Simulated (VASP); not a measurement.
# Na3Al (C2/m) in VASP: further runs

The runs below take Na3Al through single point, with PBEsol.

All numbers are computed with VASP 6.6.1; they aren't measurements. Logs are shortened: lines on timing, memory, paths and dates and some standing lists are left out, and cuts for length are marked.

**1. Starting point**

The structure is monoclinic, space group C2/m (No. 12). Conventional cell: a = 9.318 Å, b = 5.380 Å, c = 5.421 Å, α = 90.00°, β = 125.26°, γ = 90.00°. Around Na (site symmetry m) lie 4 Al at 3.29 to 3.32 Å and 4 Na at 3.30 to 3.32 Å. Na (site symmetry 2/m) has 8 Na at 3.30 to 3.32 Å as nearest neighbours. Al (site symmetry 2/m) has 8 Na at 3.29 to 3.32 Å as nearest neighbours.

The cell comes from a database or a generator and needn't be the stable form of this composition.

**2. Single point, PBEsol**

INCAR reads:

```
PREC = Accurate
ENCUT = 520
EDIFF = 1E-7
ISMEAR = 1
SIGMA = 0.15
LREAL = F
LASPH = T
NELM = 100
ALGO = Fast
ISIF = 2
LWAVE = F
LCHARG = F
GGA = PS
NBANDS = 20
```

KPOINTS reads:

```
Automatic mesh
0
Gamma
  6 6 6
```

POSCAR reads:

```
Na3Al
1.0
    0.0071759360      3.8113400592      3.7969678445
    3.8113400592      0.0071759360      3.7969678445
    3.8329903353      3.8329903353     -0.0144743401
Na Al
3 1
Direct
    0.2502213121      0.2502213121      0.2495586336
    0.7497786879      0.7497786879      0.7504413664
    0.5000000000      0.5000000000      0.5000000000
    0.0000000000      0.0000000000      0.0000000000
```

Potentials or basis: VASP PAW PBE potentials, release 64 (Na_pv, Al).

Launch:

```bash
> cat potpaw_PBE.64/Na_pv/POTCAR potpaw_PBE.64/Al/POTCAR > POTCAR
> mpirun -np 1 vasp_std > vasp.out
```

OUTCAR:

```text
PREC = Accurate
   ENCUT = 520
   EDIFF = 1E-7
   ISMEAR = 1
   LREAL = F
   LASPH = T
   NELM = 100
   ISIF = 2
   GGA = PS

 ion  position               nearest neighbor table
   1  0.250  0.250  0.250-
   2  0.750  0.750  0.750-
   3  0.500  0.500  0.500-
   4  0.000  0.000  0.000-

  LATTYP: Found a base centered monoclinic cell.
 ALAT       =     9.3182609998
 B/A-ratio  =     0.5773502692
 C/A-ratio  =     0.5817272388
 COS(beta)  =    -0.5773502692

  Lattice vectors:

 A1 = (  -0.0071759360,  -3.8113400592,  -3.7969678445)
 A2 = (  -3.8113400592,  -0.0071759360,  -3.7969678445)
 A3 = (   3.8329903353,   3.8329903353,  -0.0144743401)

Analysis of symmetry for initial positions (statically):
=====================================================================
 Subroutine PRICEL returns:
 Original cell was already a primitive cell.

 Routine SETGRP: Setting up the symmetry group for a
 base centered monoclinic supercell.

 Subroutine GETGRP returns: Found  4 space group operations
 (whereof  4 operations were pure point group operations)
 out of a pool of  4 trial point group operations.

The static configuration has the point symmetry C_2h.

Analysis of symmetry for dynamics (positions and initial velocities):
=====================================================================
 Subroutine PRICEL returns:
 Original cell was already a primitive cell.

 Routine SETGRP: Setting up the symmetry group for a
 base centered monoclinic supercell.

 Subroutine GETGRP returns: Found  4 space group operations
 (whereof  4 operations were pure point group operations)
 out of a pool of  4 trial point group operations.

The dynamic configuration has the point symmetry C_2h.

 Subroutine INISYM returns: Found  4 space group operations
 (whereof  4 operations are pure point group operations),
 and found     1 'primitive' translations

----------------------------------------------------------------------------------------

                                     Primitive cell

  volume of cell :     110.9399

  direct lattice vectors                    reciprocal lattice vectors
     0.007175936  3.811340059  3.796967845    -0.131186753  0.131683083  0.131434450
     3.811340059  0.007175936  3.796967845     0.131683083 -0.131186753  0.131434450
     3.832990335  3.832990335 -0.014474340     0.130199227  0.130199227 -0.130938120

  length of vectors
     5.379900497  5.379900497  5.420686241     0.227651956  0.227651956  0.225939082

  position of ions in fractional coordinates (direct lattice)
     0.250221312  0.250221312  0.249558634
     0.749778688  0.749778688  0.750441366
     0.500000000  0.500000000  0.500000000
     0.000000000  0.000000000  0.000000000

  ion indices of the primitive-cell ions
   primitive index   ion index
                 1           1
                 2           2
                 3           3
                 4           4

----------------------------------------------------------------------------------------

 KPOINTS: Automatic mesh

Automatic generation of k-mesh.
 Grid dimensions read from file:
 generate k-points for:    6    6    6

 Generating k-lattice:

  Cartesian coordinates                     Fractional coordinates (reciprocal lattice)
    -0.021864459  0.021947180  0.021905742     0.166666667  0.000000000 -0.000000000
     0.021947180 -0.021864459  0.021905742     0.000000000  0.166666667 -0.000000000
     0.021699871  0.021699871 -0.021823020     0.000000000  0.000000000  0.166666667

  Length of vectors
     0.037941993  0.037941993  0.037656514

  Shift w.r.t. Gamma in fractional coordinates (k-lattice)
     0.000000000  0.000000000  0.000000000

 Subroutine IBZKPT returns following result:
 ===========================================

 Found     68 irreducible k-points:

 Following reciprocal coordinates:
            Coordinates               Weight
  0.000000  0.000000  0.000000      1.000000
  0.166667  0.000000 -0.000000      4.000000
  0.333333 -0.000000  0.000000      4.000000
  0.500000  0.000000  0.000000      2.000000
  0.166667  0.166667 -0.000000      2.000000
  0.333333  0.166667  0.000000      4.000000
[... 16 lines left out ...]
 -0.333333  0.166667  0.166667      4.000000
 -0.166667  0.166667  0.166667      4.000000
 [... further k-points ...]
   k-points           NKPTS =     68   k-points in BZ     NKDIM =     68   number of bands    NBANDS=     20
   number of dos      NEDOS =    301   number of ions     NIONS =      4
   total plane-waves  NPLWV =  64000
   dimension x,y,z NGX =    40 NGY =   40 NGZ =   40
   dimension x,y,z NGXF=    80 NGYF=   80 NGZF=   80
   ions per type =               3   1
   NGX,Y,Z   is equivalent  to a cutoff of  12.36, 12.36, 12.27 a.u.
   NGXF,Y,Z  is equivalent  to a cutoff of  24.72, 24.72, 24.54 a.u.
 SYSTEM =  unknown system
   PREC   = accura    normal or accurate (medium, high low for compatibility)
   ISTART =      0    job   : 0-new  1-cont  2-samecut
   ICHARG =      2    charge: 1-file 2-atom 10-const
   ISPIN  =      1    spin polarized calculation?
   LNONCOLLINEAR =      F non collinear calculations
   LSORBIT =      F    spin-orbit coupling
   LASPH  =      T    aspherical Exc in radial PAW
   ENCUT  =  520.0 eV  38.22 Ry    6.18 a.u.  10.00 10.00 10.08*2*pi/ulx,y,z
   NELM   =    100;   NELMIN=  2; NELMDL= -5     # of ELM steps
   EDIFF  = 0.1E-06   stopping-criterion for ELM
   LREAL  =      F    real-space projection
   EDIFFG = 0.1E-05   stopping-criterion for IOM
   NSW    =      0    number of steps for IOM
   IBRION =     -1    ionic relax: 0-MD 1-quasi-New 2-CG
   NFREE  =      0    steps in history (QN), initial steepest desc. (CG)
   ISIF   =      2    stress and relaxation
   ISYM   =      2    0-nonsym 1-usesym 2-fastsym
   POTIM  = 0.5000    time-step for ionic-motion
   TEBEG  =    0.0;   TEEND  =   0.0 temperature during run
   PSTRESS=    0.0 pullay stress
   NELECT =      24.0000    total number of electrons
   NUPDOWN=      -1.0000    fix difference up-down
   EMIN   =  10.00;   EMAX   =-10.00  energy-range for DOS
   EFERMI =   0.00;   METHOD = LEGACY
   ISMEAR =     1;   SIGMA  =   0.15  broadening in eV -4-tet -1-fermi 0-gaus
   EFERMI_NEDOS =   21; number of points for ismear=-14 and -15
   IALGO  =     68    algorithm
[... 12 lines left out ...]
   LRPA    =     F    only Hartree local field effects (RPA)
 non-spin polarized calculation
 RMM-DIIS sequential band-by-band and
 Methfessel and Paxton  Order N= 1 SIGMA  =   0.15
  energy-cutoff  :      520.00
  volume of cell :      110.94
 maximum number of plane-waves:      3002
   NGX = 21   NGY = 21   NGZ = 21

 number of electron      23.9999983 magnetization

 Free energy of the ion-electron system (eV)
  ---------------------------------------------------
  ext. energy  EPLUGINS =         0.00000000
  ---------------------------------------------------
  free energy    TOTEN  =        -7.50718636 eV

  energy without entropy =       -7.50086201  energy(sigma->0) =       -7.50507824

 E-fermi :   1.4701     XC(G=0):  -7.6028

 val. band max:        1.4681359461   @ k =   0.3333   0.0000   0.5000
 cond. band min:       1.4753774156   @ k =   0.3333   0.3333  -0.0000
 fundamental gap:      0.0072414695
 Fermi energy:         1.4700529665

 k-point     1 :       0.0000    0.0000    0.0000
  band No.  band energies     occupation
      1     -23.0899      2.00000
      2     -23.0887      2.00000
      3     -23.0871      2.00000
      4     -22.6516      2.00000
      5     -22.6513      2.00000
      6     -22.6497      2.00000
[... 12 lines left out ...]
     19       6.3783      0.00000
     20       7.0118      0.00000

 k-point     2 :       0.1667    0.0000   -0.0000
  band No.  band energies     occupation
      1     -23.0900      2.00000
      2     -23.0889      2.00000
      3     -23.0872      2.00000
      4     -22.6505      2.00000
      5     -22.6501      2.00000
      6     -22.6487      2.00000
[... 12 lines left out ...]
     19       5.6922      0.00000
     20       6.6921      0.00000

 k-point     3 :       0.3333   -0.0000    0.0000
  band No.  band energies     occupation
      1     -23.0903      2.00000
      2     -23.0892      2.00000
      3     -23.0876      2.00000
      4     -22.6477      2.00000
      5     -22.6473      2.00000
      6     -22.6460      2.00000
[... 12 lines left out ...]
     19       6.6080      0.00000
     20       7.1130      0.00000

 k-point     4 :       0.5000    0.0000    0.0000
  band No.  band energies     occupation
      1     -23.0904      2.00000
      2     -23.0893      2.00000
      3     -23.0877      2.00000
      4     -22.6453      2.00000
      5     -22.6450      2.00000
      6     -22.6443      2.00000
[... 12 lines left out ...]
     19       8.2660      0.00000
     20       8.2794      0.00000

 k-point     5 :       0.1667    0.1667   -0.0000
  band No.  band energies     occupation
      1     -23.0903      2.00000
      2     -23.0888      2.00000
      3     -23.0872      2.00000
      4     -22.6512      2.00000
      5     -22.6499      2.00000
      6     -22.6471      2.00000
[... 12 lines left out ...]
     19       6.6239      0.00000
     20       7.4277      0.00000

 k-point     6 :       0.3333    0.1667    0.0000
  band No.  band energies     occupation
      1     -23.0906      2.00000
      2     -23.0890      2.00000
      3     -23.0874      2.00000
      4     -22.6502      2.00000
      5     -22.6488      2.00000
      6     -22.6458      2.00000
[... 12 lines left out ...]
     19       7.1771      0.00000
     20       7.5283      0.00000

 k-point     7 :       0.5000    0.1667   -0.0000
  band No.  band energies     occupation
      1     -23.0907      2.00000
      2     -23.0893      2.00000
      3     -23.0877      2.00000
      4     -22.6495      2.00000
      5     -22.6483      2.00000
      6     -22.6461      2.00000
[... 12 lines left out ...]
     19       8.0884      0.00000
     20       8.4701      0.00000
[... 277 lines left out ...]
 k-point    20 :       0.1667    0.1667    0.1667
  band No.  band energies     occupation
      1     -23.0901      2.00000
      2     -23.0888      2.00000
      3     -23.0872      2.00000
      4     -22.6504      2.00000
      5     -22.6503      2.00000
      6     -22.6486      2.00000
[... 12 lines left out ...]
     19       5.6879      0.00000
     20       6.6969      0.00000

 k-point    21 :       0.3333    0.1667    0.1667
  band No.  band energies     occupation
      1     -23.0903      2.00000
      2     -23.0890      2.00000
      3     -23.0875      2.00000
      4     -22.6508      2.00000
      5     -22.6472      2.00000
      6     -22.6464      2.00000
[... 12 lines left out ...]
     19       7.2618      0.00000
     20       7.5614      0.00000

 k-point    22 :       0.5000    0.1667    0.1667
  band No.  band energies     occupation
      1     -23.0905      2.00000
      2     -23.0893      2.00000
      3     -23.0877      2.00000
      4     -22.6504      2.00000
      5     -22.6459      2.00000
      6     -22.6437      2.00000
[... 12 lines left out ...]
     19       7.3735      0.00000
     20       8.0643      0.00000

 k-point    23 :      -0.3333    0.1667    0.1667
  band No.  band energies     occupation
      1     -23.0904      2.00000
      2     -23.0895      2.00000
      3     -23.0877      2.00000
      4     -22.6491      2.00000
      5     -22.6482      2.00000
      6     -22.6467      2.00000
[... 12 lines left out ...]
     19       8.1023      0.00000
     20       8.4784      0.00000

 k-point    24 :      -0.1667    0.1667    0.1667
  band No.  band energies     occupation
      1     -23.0903      2.00000
      2     -23.0893      2.00000
      3     -23.0875      2.00000
      4     -22.6504      2.00000
      5     -22.6493      2.00000
      6     -22.6454      2.00000
[... 12 lines left out ...]
     19       7.1791      0.00000
     20       7.5174      0.00000

 [... further k-points ...]
[... 5 lines left out ...]
  --------------------------------------------------------------------------------------
  -------------------------------------------------------------------------------------
  Total        0.0056755      0.0056755     -0.0043992     -0.0507215      0.0236235      0.0236235
  in kB        0.0819649      0.0819649     -0.0635327     -0.7325120      0.3411667      0.3411664
  external PRESSURE =       0.0334657 kB  Pullay stress =       0.0000000 kB

 VOLUME and BASIS-vectors are now :
 -----------------------------------------------------------------------------
  energy-cutoff  :      520.00
  volume of cell :      110.94
      direct lattice vectors                 reciprocal lattice vectors
     0.007175936  3.811340059  3.796967845    -0.131186753  0.131683083  0.131434450
     3.811340059  0.007175936  3.796967845     0.131683083 -0.131186753  0.131434450
     3.832990335  3.832990335 -0.014474340     0.130199227  0.130199227 -0.130938120

 POSITION                                       TOTAL-FORCE (eV/Angst)
 -----------------------------------------------------------------------------------
      1.91203      1.91203      1.89655         0.000543      0.000543     -0.001062
      5.73948      5.73948      5.68291        -0.000543     -0.000543      0.001062
      3.82575      3.82575      3.78973         0.000000     -0.000000      0.000000
      0.00000      0.00000      0.00000        -0.000000      0.000000      0.000000
 -----------------------------------------------------------------------------------
    total drift:                                0.000000      0.000000      0.000000

  FREE ENERGIE OF THE ION-ELECTRON SYSTEM (eV)
  ---------------------------------------------------
  free  energy   TOTEN  =        -7.5071863566 eV

  energy  without entropy=       -7.5008620090  energy(sigma->0) =       -7.50507824
```

Run time: 60 s. Hardware: 1 thread of Intel Xeon 6975P-C (Granite Rapids), shared host; peak memory 0.3 GiB.

What came out:

```
Free energy            : -7.5072 eV
Pressure               : 0.0 GPa
Band gap on the k mesh : none (metal or under the smearing width)
```

Stress tensor (GPa, compression positive):
```
 0.01 -0.07  0.03
-0.07  0.01  0.03
 0.03  0.03 -0.01
```

Caveat: the PAW data sets were made with another functional, which shifts forces and pressure a little.

**3. Single point, PBEsol**

This run uses another cell than the first one, of 28.16 Å³/atom, 1.015 times its volume.

INCAR reads:

```
SYSTEM = Na3Al
PREC     = Accurate       ! precision mode
ENCUT    = 520            ! plane-wave cutoff, eV
EDIFF    = 1E-7           ! SCF threshold, eV
ISMEAR   = 1              ! smearing method
SIGMA    = 0.15           ! smearing width, eV
LREAL    = .False.        ! projectors in reciprocal space
LASPH    = .True.         ! aspherical terms in the spheres
NELM     = 100            ! most SCF steps
ALGO     = Normal         ! electronic algorithm
ISIF     = 2              ! what is computed and relaxed
LWAVE    = .False.        ! write WAVECAR
LCHARG   = .False.        ! write CHGCAR
GGA      = PS             ! functional
NBANDS   = 20             ! bands
```

KPOINTS reads:

```
Automatic mesh
0
Gamma
  6 6 6
  0 0 0
```

POSCAR reads:

```
Na3Al
1.0
    0.0000000000      3.8330040000      3.8330040000
    3.8330040000      0.0000000000      3.8330040000
    3.8330040000      3.8330040000      0.0000000000
Na Al
3 1
Direct
    0.2500000000      0.2500000000      0.2500000000
    0.7500000000      0.7500000000      0.7500000000
    0.5000000000      0.5000000000      0.5000000000
    0.0000000000      0.0000000000      0.0000000000
```

Potentials or basis: VASP PAW PBE potentials, release 64 (Na_pv, Al).

Launch:

```bash
> cat potpaw_PBE.64/Na_pv/POTCAR potpaw_PBE.64/Al/POTCAR > POTCAR
> mpirun -np 1 vasp_std > vasp.out
```

Wall time 12 s (1 thread of Intel Xeon 6975P-C (Granite Rapids), shared host); peak memory 0.24 GiB.

The run converged. Its results:

* Free energy: -7.5061 eV
* Pressure: -0.2 GPa
* Band gap on the k mesh: none (metal or under the smearing width)

Levels at points of the mesh, in eV from the Fermi level:
```csv
k point,band 9,band 10,band 11,band 12,band 13,band 14
"(0.00, 0.00, 0.00)",-24.12,-5.42,1.11,1.11,1.11,1.60
"(0.50, 0.00, 0.00)",-24.13,-4.46,-2.27,0.73,0.73,1.95
"(0.50, 0.50, 0.00)",-24.12,-4.15,-1.83,-0.17,-0.17,0.51
```

Caveat: the PAW data sets were made with another functional, which shifts forces and pressure a little.

**4. Single point, PBEsol**

INCAR, as its differences from that of step 3:

```diff
@@ -9,7 +9,9 @@
 NELM     = 100            ! most SCF steps
-ALGO     = Normal         ! electronic algorithm
+ALGO     = Fast           ! electronic algorithm
 ISIF     = 2              ! what is computed and relaxed
 LWAVE    = .False.        ! write WAVECAR
-LCHARG   = .False.        ! write CHGCAR
+LCHARG   = .True.         ! write CHGCAR
 GGA      = PS             ! functional
+LELF     = .True.         ! ELF
+LVHAR    = .True.       
 NBANDS   = 20             ! bands
```

KPOINTS reads:

```
regular mesh
0
Gamma
  6 6 6
  0 0 0
```

POSCAR reads:

```
Na3Al
1.0
    0.0071759420      3.8113400409      3.7969678140
    3.8113400409      0.0071759420      3.7969678140
    3.8329903353      3.8329903353     -0.0144743524
Na Al
3 1
Direct
    0.2502213124      0.2502213124      0.2495586326
    0.7497786876      0.7497786876      0.7504413674
    0.5000000000      0.5000000000      0.5000000000
    0.0000000000      0.0000000000      0.0000000000
```

Launch:

```bash
> cat potpaw_PBE.64/Na_pv/POTCAR potpaw_PBE.64/Al/POTCAR > POTCAR
> mpirun -np 1 vasp_std > vasp.out
```

Wall time 62 s (1 thread of Intel Xeon 6975P-C (Granite Rapids), shared host); peak memory 0.3 GiB.

Results (log left out):

* Free energy: -7.5072 eV
* Pressure: 0.0 GPa
* Band gap on the k mesh: none (metal or under the smearing width)

Stress tensor (GPa, compression positive):
```
 0.01 -0.07  0.03
-0.07  0.01  0.03
 0.03  0.03 -0.01
```

Levels at points of the mesh, in eV from the Fermi level:
```
           k point  band 9  band 10  band 11  band 12  band 13  band 14  band 15  band 16
(0.00, 0.00, 0.00)  -24.11    -5.45     1.10     1.12     1.13     1.67     3.21     3.27
(0.50, 0.00, 0.00)  -24.11    -4.47    -2.29     0.72     0.74     1.98     2.70     2.75
(0.50, 0.50, 0.00)  -24.10    -4.15    -1.84    -0.21    -0.16     0.52     1.76     6.29
(0.00, 0.00, 0.50)  -24.11    -4.49    -2.31     0.75     0.76     2.03     2.76     2.77
(0.50, 0.00, 0.50)  -24.10    -4.16    -1.85    -0.19    -0.16     0.53     1.78     6.28
(0.50, 0.50, 0.50)  -24.11    -4.47    -2.30     0.74     0.74     1.99     2.73     2.74
```

Caveat: the PAW data sets were made with another functional, which shifts forces and pressure a little.

**5. Single point, PBEsol**

This run uses another cell than the first one, of 28.16 Å³/atom, 1.015 times its volume.

INCAR reads:

```
SYSTEM = Na3Al
PREC = Accurate ; ENCUT = 520
EDIFF = 1E-6 ; ISMEAR = 1
SIGMA = 0.15 ; LREAL = .False.
LASPH = .True. ; NELM = 100
ALGO = Normal ; ISIF = 2
LWAVE = .False. ; LCHARG = .True.
GGA = PS ; LELF = .True.
LVHAR = .True. ; NBANDS = 20
```

KPOINTS is that of step 4.

POSCAR reads:

```
Na3Al
1.0
    0.0000000000      3.8330040000      3.8330040000
    3.8330040000      0.0000000000      3.8330040000
    3.8330040000      3.8330040000      0.0000000000
Na Al
3 1
Direct
    0.2500000000      0.2500000000      0.2500000000
    0.7500000000      0.7500000000      0.7500000000
    0.5000000000      0.5000000000      0.5000000000
    0.0000000000      0.0000000000      0.0000000000
```

Launch:

```bash
> cat potpaw_PBE.64/Na_pv/POTCAR potpaw_PBE.64/Al/POTCAR > POTCAR
> mpirun -np 1 vasp_std > vasp.out
```

It took 13 s on 1 thread of Intel Xeon 6975P-C (Granite Rapids), shared host; peak memory 0.23 GiB.

It converged, with:

```yaml
Free_energy: -7.5061 eV
Pressure: -0.2 GPa
Band_gap_on_the_k_mesh: none (metal or under the smearing width)
```

Levels at points of the mesh, in eV from the Fermi level:
| k point | band 8 | band 9 | band 10 | band 11 | band 12 | band 13 | band 14 | band 15 |
| --- | --- | --- | --- | --- | --- | --- | --- | --- |
| (0.00, 0.00, 0.00) | -24.12 | -24.12 | -5.42 | 1.11 | 1.11 | 1.11 | 1.60 | 3.23 |
| (0.50, 0.00, 0.00) | -24.13 | -24.13 | -4.46 | -2.27 | 0.73 | 0.73 | 1.95 | 2.72 |
| (0.50, 0.50, 0.00) | -24.12 | -24.12 | -4.15 | -1.83 | -0.17 | -0.17 | 0.51 | 1.76 |

Caveat: the PAW data sets were made with another functional, which shifts forces and pressure a little.
